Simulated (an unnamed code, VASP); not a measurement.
# CdS in two plane-wave programs, part 2 of 2

One calculation is typed for both programs; each brings its own data sets and cutoff. How far apart do they land? The cell is taken from a series of VASP runs on this material, whose earlier steps may have relaxed, scaled or displaced it; both programs get it as it stands.

VASP 6.6.1 and the unnamed code.

So far. Step 2 (VASP: band structure, PBE): The run ends at a pressure of -0.52 GPa.

### Step 6. VASP: band structure, r2SCAN

Level of this step: r2SCAN; plane waves and PAW (Cd, S) (VASP).

Levels along a path test the potential and the projectors away from the mesh points.

File INCAR:

```
SYSTEM = CdS
PREC = Accurate
ENCUT = 350
EDIFF = 1E-06
NELM = 100
ISMEAR = 0
SIGMA = 0.03
LREAL = .FALSE.
ALGO = Normal
METAGGA = R2SCAN
LASPH = .TRUE.
NBANDS = 21
LORBIT = 11
LWAVE = .FALSE.
LCHARG = .FALSE.
KPAR = 4
```

File POSCAR:

```
CdS
1.0
    0.0000000000      2.7532440000      2.7532440000
    2.7532440000      0.0000000000      2.7532440000
    2.7532440000      2.7532440000      0.0000000000
Cd S
1 1
Direct
    0.0000000000      0.0000000000      0.0000000000
    0.5000000000      0.5000000000      0.5000000000
```

File KPOINTS:

```
Automatic mesh
0
Gamma
6 6 6
0 0 0
```

File KPOINTS_OPT:

```
Line mode
10
Line-mode
Reciprocal
  0.00000000   0.00000000   0.00000000 GAMMA
  0.50000000   0.00000000   0.50000000 X

  0.50000000   0.00000000   0.50000000 X
  0.50000000   0.25000000   0.75000000 W

  0.50000000   0.25000000   0.75000000 W
  0.37500000   0.37500000   0.75000000 K

  0.37500000   0.37500000   0.75000000 K
  0.00000000   0.00000000   0.00000000 GAMMA

  0.00000000   0.00000000   0.00000000 GAMMA
  0.50000000   0.50000000   0.50000000 L

  0.50000000   0.50000000   0.50000000 L
  0.62500000   0.25000000   0.62500000 U

  0.62500000   0.25000000   0.62500000 U
  0.50000000   0.25000000   0.75000000 W

  0.50000000   0.25000000   0.75000000 W
  0.50000000   0.50000000   0.50000000 L

  0.50000000   0.50000000   0.50000000 L
  0.37500000   0.37500000   0.75000000 K

  0.62500000   0.25000000   0.62500000 U
  0.50000000   0.00000000   0.50000000 X
```

Potentials, in the order of the species: Cd and S (PBE family, release 64).

On the command line:

```console
$ mpirun -np 4 vasp_std
```

Numbers of over 12 decimals in the logs are rounded to 6 here.

Log:

```text
[banner, memory and clock lines left out]
running    4 mpi-ranks, on    1 nodes
[...]
|                                                                             |
|               ----> ADVICE to this user running VASP <----                  |
|                                                                             |
|     You enforced a specific xc type in the INCAR file but a different       |
|     [... a line on the potential file left out ...]
|     I HOPE YOU KNOW WHAT YOU ARE DOING!                                     |
|                                                                             |

 LDA part: xc-table for (None), standard interpolation
 POSCAR, INCAR and KPOINTS ok, starting setup
[...]
entering main loop
       N       E                     dE             d eps       ncg     rms          rms(c)
DAV:   1     0.634969101835E+02    0.63497E+02   -0.72467E+03   712   0.598E+02
DAV:   2    -0.311818545869E+02   -0.94679E+02   -0.87872E+02   785   0.187E+02
[...]
DAV:  12    -0.295104380717E+02   -0.10566E-04   -0.32049E-05   772   0.461E-02    0.295E-02
DAV:  13    -0.295104354797E+02    0.25920E-05   -0.38995E-06   767   0.213E-02    0.289E-03
DAV:  14    -0.295104351265E+02    0.35320E-06   -0.24905E-07   436   0.439E-03
   1 F= -.29510435E+02 E0= -.29510435E+02  d E =-.418197E-30
 Start KPOINTS_OPT (optional k-point list driver)
k-point batch [1-16\100]
       N       E                     dE             ncg
DAV:   1     0.513614802205E+03   -0.52852E+04      704
DAV:   2    -0.106384663612E+04   -0.15775E+04      752
DAV:   3    -0.112012897127E+04   -0.56282E+02      795
DAV:   4    -0.112031686363E+04   -0.18789E+00      802
DAV:   5    -0.112031798006E+04   -0.11164E-02      775
DAV:   6    -0.112031798967E+04   -0.96079E-05      826
DAV:   7    -0.112031798975E+04   -0.86198E-07      615
[...]
k-point batch [97-100\100]
       N       E                     dE             ncg
DAV:   1     0.658518204208E+04   -0.21741E+04      192
DAV:   2     0.623373009014E+04   -0.35145E+03      199
DAV:   3     0.622205320650E+04   -0.11677E+02      208
DAV:   4     0.622201312093E+04   -0.40086E-01      203
DAV:   5     0.622201285664E+04   -0.26429E-03      193
DAV:   6     0.622201285410E+04   -0.25403E-05      227
DAV:   7     0.622201285408E+04   -0.24183E-07      161
```

Parts of OUTCAR (step 6):

```text
  Total       -0.6083109     -0.6083109     -0.6083109     -0.0000000      0.0000000     -0.0000000
  in kB      -23.3492022    -23.3492022    -23.3492022     -0.0000000      0.0000000     -0.0000000
  external PRESSURE =     -23.3492022 kB  Pullay stress =       0.0000000 kB

 POSITION                                       TOTAL-FORCE (eV/Angst)
 -----------------------------------------------------------------------------------
      0.00000      0.00000      0.00000         0.000000      0.000000      0.000000
      2.75324      2.75324      2.75324         0.000000      0.000000      0.000000
 -----------------------------------------------------------------------------------
    total drift:                                0.000000     -0.000000     -0.000000

  FREE ENERGIE OF THE ION-ELECTRON SYSTEM (eV)
  ---------------------------------------------------
  free  energy   TOTEN  =       -29.5104351265 eV

  energy  without entropy=      -29.5104351265  energy(sigma->0) =      -29.51043513

[... 2 parts as in an earlier step ...]

[... 1 further part left out ...]
[key lines of the parts left out:]
E-fermi :   2.7069
```

The run ends at a pressure of -2.33 GPa.

### Step 7. The unnamed code: band structure, r2SCAN

The same cell, functional, mesh and smearing now go to the unnamed code, which takes its cutoff from its data sets.

The cell is taken from a series of VASP runs on this material, whose earlier steps may have relaxed, scaled or displaced it; both programs get it as it stands.

File input.yaml:

```yaml
crystal:
  lattice:
    - [0.0, 2.753244, 2.753244]
    - [2.753244, 0.0, 2.753244]
    - [2.753244, 2.753244, 0.0]
  atoms:
    - { symbol: Cd, position: [0.0, 0.0, 0.0] }
    - { symbol: S, position: [0.5, 0.5, 0.5] }
hamiltonian:
  xc: r2scan
  pseudopotentials: { kind: paw }
kpoints:
  mp_grid: { grid: [6, 6, 6] }
  band_path:
    path:
      - [0.0, 0.0, 0.0]
      - [0.16667, 0.0, 0.16667]
      - [0.33333, 0.0, 0.33333]
      - [0.5, 0.0, 0.5]
      - [0.5, 0.08333, 0.58333]
      - [0.5, 0.19444, 0.69444]
      - [0.5, 0.25, 0.75]
      - [0.45833, 0.29167, 0.75]
      - [0.40278, 0.34722, 0.75]
      - [0.375, 0.375, 0.75]
      - [0.20833, 0.20833, 0.41667]
      - [0.08333, 0.08333, 0.16667]
      - [0.0, 0.0, 0.0]
      - [0.22222, 0.22222, 0.22222]
      - [0.38889, 0.38889, 0.38889]
      - [0.51389, 0.47222, 0.51389]
      - [0.55556, 0.38889, 0.55556]
      - [0.61111, 0.27778, 0.61111]
      - [0.61111, 0.25, 0.63889]
      - [0.56944, 0.25, 0.68056]
      - [0.51389, 0.25, 0.73611]
      - [0.5, 0.27778, 0.72222]
      - [0.5, 0.38889, 0.61111]
      - [0.5, 0.47222, 0.52778]
      - [0.48611, 0.48611, 0.52778]
      - [0.43056, 0.43056, 0.63889]
      - [0.38889, 0.38889, 0.72222]
      - [0.59722, 0.19444, 0.59722]
      - [0.55556, 0.11111, 0.55556]
      - [0.5, 0.0, 0.5]
    npoints: 1
scf:
  occupations: { method: gaussian, width: 0.03 }
  n_extra_bands: 7
output:
  forces: true
  stress: true
  eigenvalues: true
  write_density: true
  write_potential: true
  elf: true
  volumetric_format: npy
```

On the command line:

```console
$ dft run input.yaml --threads 2 --pin off --max-ram 4608MiB --backend cpu --events-out ev --progress --plain --runs-dir out
```

Log:

```text
[...]
Crystal: 2 atoms, lattice volume = 41.741 Å³
Basis set: ecut = 500 eV, 1067 PW (Γ), exchange–correlation on 120×120×120 points (64 copies of the dense FFT grid, shifted against one another)
Bands: 20, of which v1, the nominal top of the filled ones, is band 13 counted from 1 (12 counted from 0)
Symmetry: 48 space group operations
[...]
k-points: 16 of 216
[...]
k-point 0: bands = [... 9 lower, 1.2811, 8.4116, 8.4116, 8.4116, 10.5891, 18.7966, 18.7966, 18.7966, ... 3 higher]
  k-point 1: bands = [... 9 lower, 1.3222, 6.8270, 8.5751, 8.5751, 12.1576, 17.1490, 18.1232, 18.1232, ... 3 higher]
  k-point 2: bands = [... 9 lower, 1.4158, 5.0540, 8.9295, 8.9295, 13.2817, 16.2890, 16.3137, 16.3137, ... 3 higher]
  k-point 15: bands = [... 9 lower, 2.0602, 5.4885, 6.5050, 6.5331, 11.9353, 16.3760, 17.7138, 18.3278, ... 3 higher]
[key lines of the parts left out:]
SCF converged after 6 iterations
Free energy (F): -9175.441780 eV
Fermi energy:    9.502762 eV
P = ⅓ Tr σ = -2.2106 GPa (-22.106 kbar)
```

Run time: 3.8 s. Hardware: 2 threads of Arm Neoverse N1, shared host; peak memory 0.38 GiB.

### Step 8. Side by side

What differs besides the data sets and the points named for the pairs above, as far as they apply: VASP keeps PBE cores, the unnamed code makes them for the functional; the cutoff is 500 eV in the unnamed code and 350 eV in VASP. Total energies have different zeros and are not compared.

Both answers:

| quantity | unnamed code | VASP | difference |
| --- | --- | --- | --- |
| pressure (GPa) | -2.21 | -2.33 | +0.12 |
| pressure without the unnamed code's Pulay correction (GPa) | -2.27 | -2.33 | +0.06 |
| gap over the path points (eV) | 0.743 | 0.714 | +0.030 |

Levels at points of the path, from each program's valence-band top (eV; 4 filled, then empty):

| k (reciprocal lattice) | unnamed code | VASP |
| --- | --- | --- |
| 0.000 0.000 0.000 | -7.85 -0.72 -0.72 -0.72 1.46 9.66 9.66 | -7.80 -0.71 -0.71 -0.71 1.43 9.72 9.72 |
| 0.167 0.000 0.167 | -7.81 -1.96 -1.03 -1.03 3.52 7.57 8.14 | -7.75 -1.97 -1.03 -1.03 3.51 7.57 8.19 |
| 0.333 0.000 0.333 | -7.69 -3.17 -1.72 -1.72 2.13 6.86 8.62 | -7.63 -3.18 -1.72 -1.72 2.11 6.88 8.62 |
| 0.500 0.000 0.500 | -6.92 -4.15 -2.09 -2.09 0.74 6.43 10.53 | -6.88 -4.17 -2.09 -2.09 0.71 6.45 10.56 |
| 0.500 0.083 0.583 | -6.98 -4.01 -2.31 -2.24 1.40 6.64 10.13 | -6.93 -4.03 -2.32 -2.24 1.37 6.67 10.18 |
| 0.500 0.194 0.694 | -7.09 -3.49 -2.79 -2.66 3.27 7.51 7.97 | -7.04 -3.50 -2.80 -2.67 3.26 7.56 7.97 |
| 0.500 0.250 0.750 | -7.11 -3.14 -3.14 -2.71 3.78 7.35 8.14 | -7.06 -3.15 -3.15 -2.72 3.77 7.34 8.20 |
| 0.458 0.292 0.750 | -7.14 -3.37 -3.20 -2.27 3.48 7.30 8.11 | -7.09 -3.38 -3.21 -2.28 3.47 7.32 8.13 |
| 0.403 0.347 0.750 | -7.20 -3.55 -3.38 -1.50 2.71 7.09 9.13 | -7.15 -3.56 -3.39 -1.50 2.69 7.12 9.14 |
| 0.375 0.375 0.750 | -7.21 -3.57 -3.40 -1.36 2.56 7.06 9.22 | -7.16 -3.58 -3.41 -1.36 2.54 7.09 9.27 |

Among the levels compared at these points, filled levels agree within 57 meV and empty ones within 55 meV. The unnamed code's pressure holds a Pulay correction of 0.06 GPa; VASP's holds none.

### Step 9. What the set-up changes

Further runs change the set-up of one program: the unnamed code's method, potentials or start, or VASP's data sets, cutoff or form of LDA. The table gives the unnamed code less VASP for each quantity, since a change that brings one quantity closer may part another.

| run | pressure (GPa) | gap over the path points (eV) |
| --- | --- | --- |
| as above | 0.12 | 0.030 |
| unnamed code's all-electron LAPW method | 0.13 | 0.036 |

The further unnamed-code run took 10 s on 2 threads of Arm Neoverse N1, shared host.

### Step 10. VASP: band structure, r2SCAN, spin-orbit coupling

Levels along a path test the potential and the projectors away from the mesh points.

Changes to INCAR since step 6:

```diff
@@ -11,3 +11,7 @@
 LASPH = .TRUE.
-NBANDS = 21
+LNONCOLLINEAR = .TRUE.
+MAGMOM = 0 0 0 0 0 0
+NBANDS = 30
+GGA_COMPAT = .FALSE.
+LSORBIT = .TRUE.
 LORBIT = 11
```

POSCAR is that of step 6.

KPOINTS is that of step 6.

KPOINTS_OPT is that of step 6.

On the command line:

```console
$ mpirun -np 4 vasp_ncl
```

Log:

```text
[banner, memory and clock lines left out]
running    4 mpi-ranks, on    1 nodes
[...]
[... a notice as in an earlier step ...]

 LDA part: xc-table for (None), standard interpolation
 POSCAR, INCAR and KPOINTS ok, starting setup
[...]
entering main loop
       N       E                     dE             d eps       ncg     rms          rms(c)
DAV:   1     0.719164701161E+02    0.71916E+02   -0.73211E+03  1008   0.846E+02
DAV:   2    -0.299119684102E+02   -0.10183E+03   -0.97131E+02  1076   0.256E+02
DAV:   3    -0.345982699614E+02   -0.46863E+01   -0.46631E+01  1142   0.572E+01
DAV:   4    -0.346276107329E+02   -0.29341E-01   -0.29334E-01  1100   0.440E+00
[...]
DAV:  12    -0.295358698958E+02    0.21954E-04   -0.12892E-04  1076   0.152E-01    0.187E-02
DAV:  13    -0.295358711883E+02   -0.12925E-05   -0.10730E-05  1080   0.262E-02    0.633E-03
DAV:  14    -0.295358710336E+02    0.15471E-06   -0.70838E-07   644   0.862E-03
   1 F= -.29535871E+02 E0= -.29535871E+02  d E =-.779851E-11  mag=    -0.0000     0.0000     0.0000
 Start KPOINTS_OPT (optional k-point list driver)
k-point batch [1-16\100]
       N       E                     dE             ncg
DAV:   1     0.617688268643E+03   -0.49806E+04      992
DAV:   2    -0.104951366163E+04   -0.16672E+04     1114
DAV:   3    -0.112067676248E+04   -0.71163E+02     1176
DAV:   4    -0.112107618762E+04   -0.39943E+00     1124
DAV:   5    -0.112108028214E+04   -0.40945E-02     1186
DAV:   6    -0.112108034503E+04   -0.62894E-04     1124
DAV:   7    -0.112108034627E+04   -0.12372E-05     1060
DAV:   8    -0.112108034632E+04   -0.47849E-07      814
[...]
k-point batch [97-100\100]
       N       E                     dE             ncg
DAV:   1     0.645270586006E+04   -0.20641E+04      240
DAV:   2     0.604977417767E+04   -0.40293E+03      276
DAV:   3     0.603327900761E+04   -0.16495E+02      320
DAV:   4     0.603320166226E+04   -0.77345E-01      264
DAV:   5     0.603320082974E+04   -0.83252E-03      320
DAV:   6     0.603320081772E+04   -0.12023E-04      258
DAV:   7     0.603320081752E+04   -0.20143E-06      288
```

Parts of OUTCAR (step 10):

```text
  Total       -0.6241603     -0.6241603     -0.6241603      0.0000000      0.0000000      0.0000000
  in kB      -23.9575621    -23.9575621    -23.9575621      0.0000000      0.0000000      0.0000000
  external PRESSURE =     -23.9575621 kB  Pullay stress =       0.0000000 kB

 POSITION                                       TOTAL-FORCE (eV/Angst)
 -----------------------------------------------------------------------------------
      0.00000      0.00000      0.00000        -0.000000      0.000000     -0.000000
      2.75324      2.75324      2.75324         0.000000     -0.000000      0.000000
 -----------------------------------------------------------------------------------
    total drift:                                0.000000     -0.000000     -0.000000

  FREE ENERGIE OF THE ION-ELECTRON SYSTEM (eV)
  ---------------------------------------------------
  free  energy   TOTEN  =       -29.5358710336 eV

  energy  without entropy=      -29.5358710336  energy(sigma->0) =      -29.53587103

 magnetization (x)
# of ion       s       p       d       tot
------------------------------------------
    1       -0.000   0.000   0.000   0.000
    2       -0.000   0.000   0.000  -0.000
--------------------------------------------------
tot         -0.000   0.000   0.000   0.000

 magnetization (y)
# of ion       s       p       d       tot
------------------------------------------
    1       -0.000   0.000   0.000   0.000
    2        0.000   0.000   0.000   0.000
--------------------------------------------------
tot          0.000   0.000   0.000   0.000

 magnetization (z)
# of ion       s       p       d       tot
------------------------------------------
    1       -0.000   0.000   0.000   0.000
    2       -0.000  -0.000   0.000  -0.000
--------------------------------------------------
tot         -0.000  -0.000   0.000   0.000

[... 1 part as in an earlier step ...]

[... 2 further parts left out ...]
[key lines of the parts left out:]
E-fermi :   2.6050
```

The run ends at a pressure of -2.40 GPa.

### Step 11. The unnamed code: band structure, r2SCAN, spin-orbit coupling

The same cell, functional, mesh and smearing now go to the unnamed code, which takes its cutoff from its data sets.

The cell is taken from a series of VASP runs on this material, whose earlier steps may have relaxed, scaled or displaced it; both programs get it as it stands.

Changes to input.yaml since step 7:

```diff
@@ -10,3 +10,6 @@
   xc: r2scan
-  pseudopotentials: { kind: paw }
+  pseudopotentials: { kind: paw_fr }
+magnetization:
+  noncollinear: true
+  spin_orbit: true
 kpoints:
@@ -30,2 +33,3 @@
       - [0.38889, 0.38889, 0.38889]
+      - [0.5, 0.5, 0.5]
       - [0.51389, 0.47222, 0.51389]
@@ -48,3 +52,3 @@
   occupations: { method: gaussian, width: 0.03 }
-  n_extra_bands: 7
+  n_extra_bands: 14
 output:
```

On the command line:

```console
$ dft run input.yaml --threads 2 --pin off --max-ram 4608MiB --backend cpu --events-out ev --progress --plain --runs-dir out
```

Log:

```text
[...]
non-collinear run that drives no moment, with spin-orbit: no starting moment large enough to seed its density (crystal.atoms[].spin), no starting occupations that ask for one, no magnetisation constraint and no magnetic field, so the semilocal B_xc is pinned to zero
Crystal: 2 atoms, lattice volume = 41.741 Å³
[...]
k-point 1: bands = [... 22 lower, 8.5419, 8.5419, 8.6091, 8.6091, 12.1581, 12.1581, 17.1334, 17.1334, ... 10 higher]
  k-point 2: bands = [... 22 lower, 8.9138, 8.9138, 8.9492, 8.9492, 13.2747, 13.2747, 16.1430, 16.1430, ... 10 higher]
  k-point 15: bands = [... 22 lower, 6.4953, 6.4953, 6.5443, 6.5443, 11.9362, 11.9362, 16.3758, 16.3758, ... 10 higher]
[key lines of the parts left out:]
SCF converged after 7 iterations
Magnetization: |M| = 0.0000 μB,  M = (+0.0000, +0.0000, +0.0000) μB
Free energy (F): -9167.067358 eV
Fermi energy:    9.509579 eV
P = ⅓ Tr σ = -2.2546 GPa (-22.546 kbar)
```

Wall time 21 s (2 threads); peak memory 0.52 GiB.

### Step 12. Side by side

What differs besides the data sets and the points named for the pairs above, as far as they apply: spin-orbit coupling enters by fully relativistic files in the unnamed code and inside the spheres in VASP; the data sets hold 26 valence electrons in the unnamed code (fully relativistic PAW (standard-fr) files) and 18 in VASP. Total energies have different zeros and are not compared.

The two programs side by side:

| quantity | unnamed code | VASP | difference |
| --- | --- | --- | --- |
| pressure (GPa) | -2.25 | -2.40 | +0.14 |
| pressure without the unnamed code's Pulay correction (GPa) | -2.32 | -2.40 | +0.08 |
| gap over the path points (eV) | 0.738 | 0.712 | +0.026 |

Levels at points of the path, from each program's valence-band top (eV; 8 filled, then empty):

| k (reciprocal lattice) | unnamed code | VASP |
| --- | --- | --- |
| 0.000 0.000 0.000 | -7.58 -7.58 -0.81 -0.81 -0.69 -0.69 -0.69 -0.69 1.45 1.45 9.64 9.64 9.64 9.64 | -7.53 -7.53 -0.80 -0.80 -0.67 -0.67 -0.67 -0.67 1.43 1.43 9.70 9.70 9.70 9.70 |
| 0.167 0.000 0.167 | -7.54 -7.54 -1.97 -1.97 -1.09 -1.09 -0.99 -0.99 3.52 3.52 7.54 7.54 8.14 8.14 | -7.49 -7.49 -1.97 -1.97 -1.08 -1.08 -0.98 -0.98 3.50 3.50 7.54 7.54 8.19 8.19 |
| 0.333 0.000 0.333 | -7.43 -7.43 -3.17 -3.17 -1.78 -1.78 -1.68 -1.68 2.12 2.12 6.86 6.86 8.60 8.60 | -7.38 -7.38 -3.17 -3.17 -1.78 -1.78 -1.67 -1.67 2.10 2.10 6.88 6.88 8.60 8.60 |
| 0.500 0.000 0.500 | -6.81 -6.81 -4.16 -4.16 -2.15 -2.15 -2.04 -2.04 0.74 0.74 6.43 6.43 10.51 10.51 | -6.76 -6.76 -4.17 -4.17 -2.15 -2.15 -2.04 -2.04 0.71 0.71 6.45 6.45 10.55 10.55 |
| 0.500 0.083 0.583 | -6.86 -6.86 -4.02 -4.02 -2.33 -2.33 -2.23 -2.23 1.39 1.39 6.64 6.64 10.11 10.11 | -6.81 -6.81 -4.03 -4.03 -2.33 -2.33 -2.23 -2.23 1.37 1.37 6.67 6.67 10.16 10.16 |
| 0.500 0.194 0.694 | -6.96 -6.96 -3.49 -3.49 -2.80 -2.80 -2.66 -2.66 3.27 3.27 7.50 7.50 7.95 7.95 | -6.91 -6.91 -3.50 -3.50 -2.81 -2.81 -2.67 -2.67 3.25 3.25 7.55 7.55 7.96 7.96 |
| 0.500 0.250 0.750 | -6.98 -6.98 -3.16 -3.16 -3.14 -3.14 -2.71 -2.71 3.78 3.78 7.32 7.32 8.14 8.14 | -6.93 -6.93 -3.17 -3.17 -3.15 -3.15 -2.72 -2.72 3.76 3.76 7.33 7.33 8.20 8.20 |
| 0.458 0.292 0.750 | -7.00 -7.00 -3.38 -3.38 -3.20 -3.20 -2.28 -2.28 3.48 3.48 7.29 7.29 8.10 8.10 | -6.95 -6.95 -3.39 -3.39 -3.21 -3.21 -2.29 -2.29 3.46 3.46 7.31 7.31 8.13 8.13 |
| 0.403 0.347 0.750 | -7.06 -7.06 -3.55 -3.55 -3.38 -3.38 -1.50 -1.50 2.71 2.71 7.08 7.08 9.06 9.06 | -7.01 -7.01 -3.56 -3.56 -3.39 -3.39 -1.50 -1.50 2.69 2.69 7.12 7.12 9.09 9.09 |
| 0.375 0.375 0.750 | -7.07 -7.07 -3.58 -3.58 -3.41 -3.41 -1.36 -1.36 2.56 2.56 7.05 7.05 9.19 9.19 | -7.02 -7.02 -3.58 -3.58 -3.41 -3.41 -1.36 -1.36 2.54 2.54 7.09 7.09 9.24 9.24 |

Among the levels compared at these points, filled levels agree within 57 meV and empty ones within 59 meV. The unnamed code's pressure holds a Pulay correction of 0.06 GPa; VASP's holds none.

### Step 13. Results

```json
{
 "difference in gap over the path points (band structure, PBE)": "0.017 eV",
 "difference in gap over the path points (band structure, r2SCAN)": "0.030 eV",
 "difference in gap over the path points (band structure, r2SCAN, spin-orbit coupling)": "0.026 eV"
}
```

What this shows: The difference in gap over the path points is 0.030 eV (band structure, r2SCAN), within the 0.08 eV picked in this series as the mark of a large difference. For band structure, PBE, no further run moves any of the tabulated differences by more than a quarter of its size. For band structure, r2SCAN, no further run moves any of the tabulated differences by more than a quarter of its size. 3 further runs of this series are not shown here. Such differences can come from data sets, numerical settings and the points named under the comparisons, not from the functional's error against experiment.

[Lines on the potential files, build, host, timing and source positions are cut from VASP's logs without a mark.]

[Logs are printed without paths, hosts, clocks, repeated set-up lines and the standing remarks that a program may print on its own settings, such as how far it seeks lower states.]

[Hosts, paths, dates, database ids (printed as entryN), source tags and the programs' standing remarks are cut or masked in the printed files.]
